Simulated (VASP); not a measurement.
## VASP inputs for Na2Te (strained measured structure)

INCAR

```
LASPH = .TRUE.
ALGO = Normal
NSW = 0
METAGGA = R2SCAN
NELM = 120
NBANDS = 17
ENCUT = 520
LREAL = .FALSE.
LCHARG = .TRUE.
ISIF = 2
SIGMA = 0.01
PREC = Accurate
EDIFF = 1E-7
LELF = .TRUE.
ISMEAR = 0
IBRION = -1
LWAVE = .FALSE.
```

KPOINTS

```
KPOINTS created by Atomic Simulation Environment
0
Gamma
6 6 6
0 0 0
```

KPOINTS_OPT

```
special points
6
Reciprocal
0.0000000000 0.0000000000 0.0000000000 1
0.5000000000 0.0000000000 0.5000000000 1
0.6250000000 0.2500000000 0.6250000000 1
0.3750000000 0.3750000000 0.7500000000 1
0.5000000000 0.5000000000 0.5000000000 1
0.5000000000 0.2500000000 0.7500000000 1
```

POSCAR

```
Na Te
 1.0000000000000000
     0.0000000000000000    3.6390756048999999    3.5597437567000001
     3.6390756048999999    0.0000000000000000    3.5597437567000001
     3.6390756048999999    3.6390756048999999    0.0000000000000000
 Na  Te
   2   1
Cartesian
  1.8195378024500000  1.8195378024500000  1.7798718783500005
  5.4586134073499997  5.4586134073499997  5.3396156350500013
  0.0000000000000000  0.0000000000000000  0.0000000000000000
```

VASP ran with the recommended PBE PAW datasets (20 valence electrons in the cell).

**Question.** Predict the results.

**Answer.** gap between bands v and c 2.72 eV; least direct gap 2.72 eV; pressure 0.5 GPa.

Band v is the last that the valence electrons fill when counted band by band, and c is the next. Levels in eV from the top of v:

| point | v−1 | v | c | c+1 |
| --- | --- | --- | --- | --- |
| Γ | -0.04 | 0.00 | 2.72 | 6.32 |
| X | -0.61 | -0.61 | 3.36 | 4.83 |
| K | -1.16 | -0.55 | 3.95 | 5.56 |
| L | -0.26 | -0.19 | 4.19 | 5.88 |
| W | -1.20 | -0.77 | 4.40 | 6.28 |

Run time: the r2SCAN single point behind this (3 atoms in its input) needed 2.5 min (wall time) on one MPI rank of Intel Xeon Platinum 8488C. Launch command: `mpirun -np 1 vasp_std`. The host was shared with other jobs, which can slow a run.
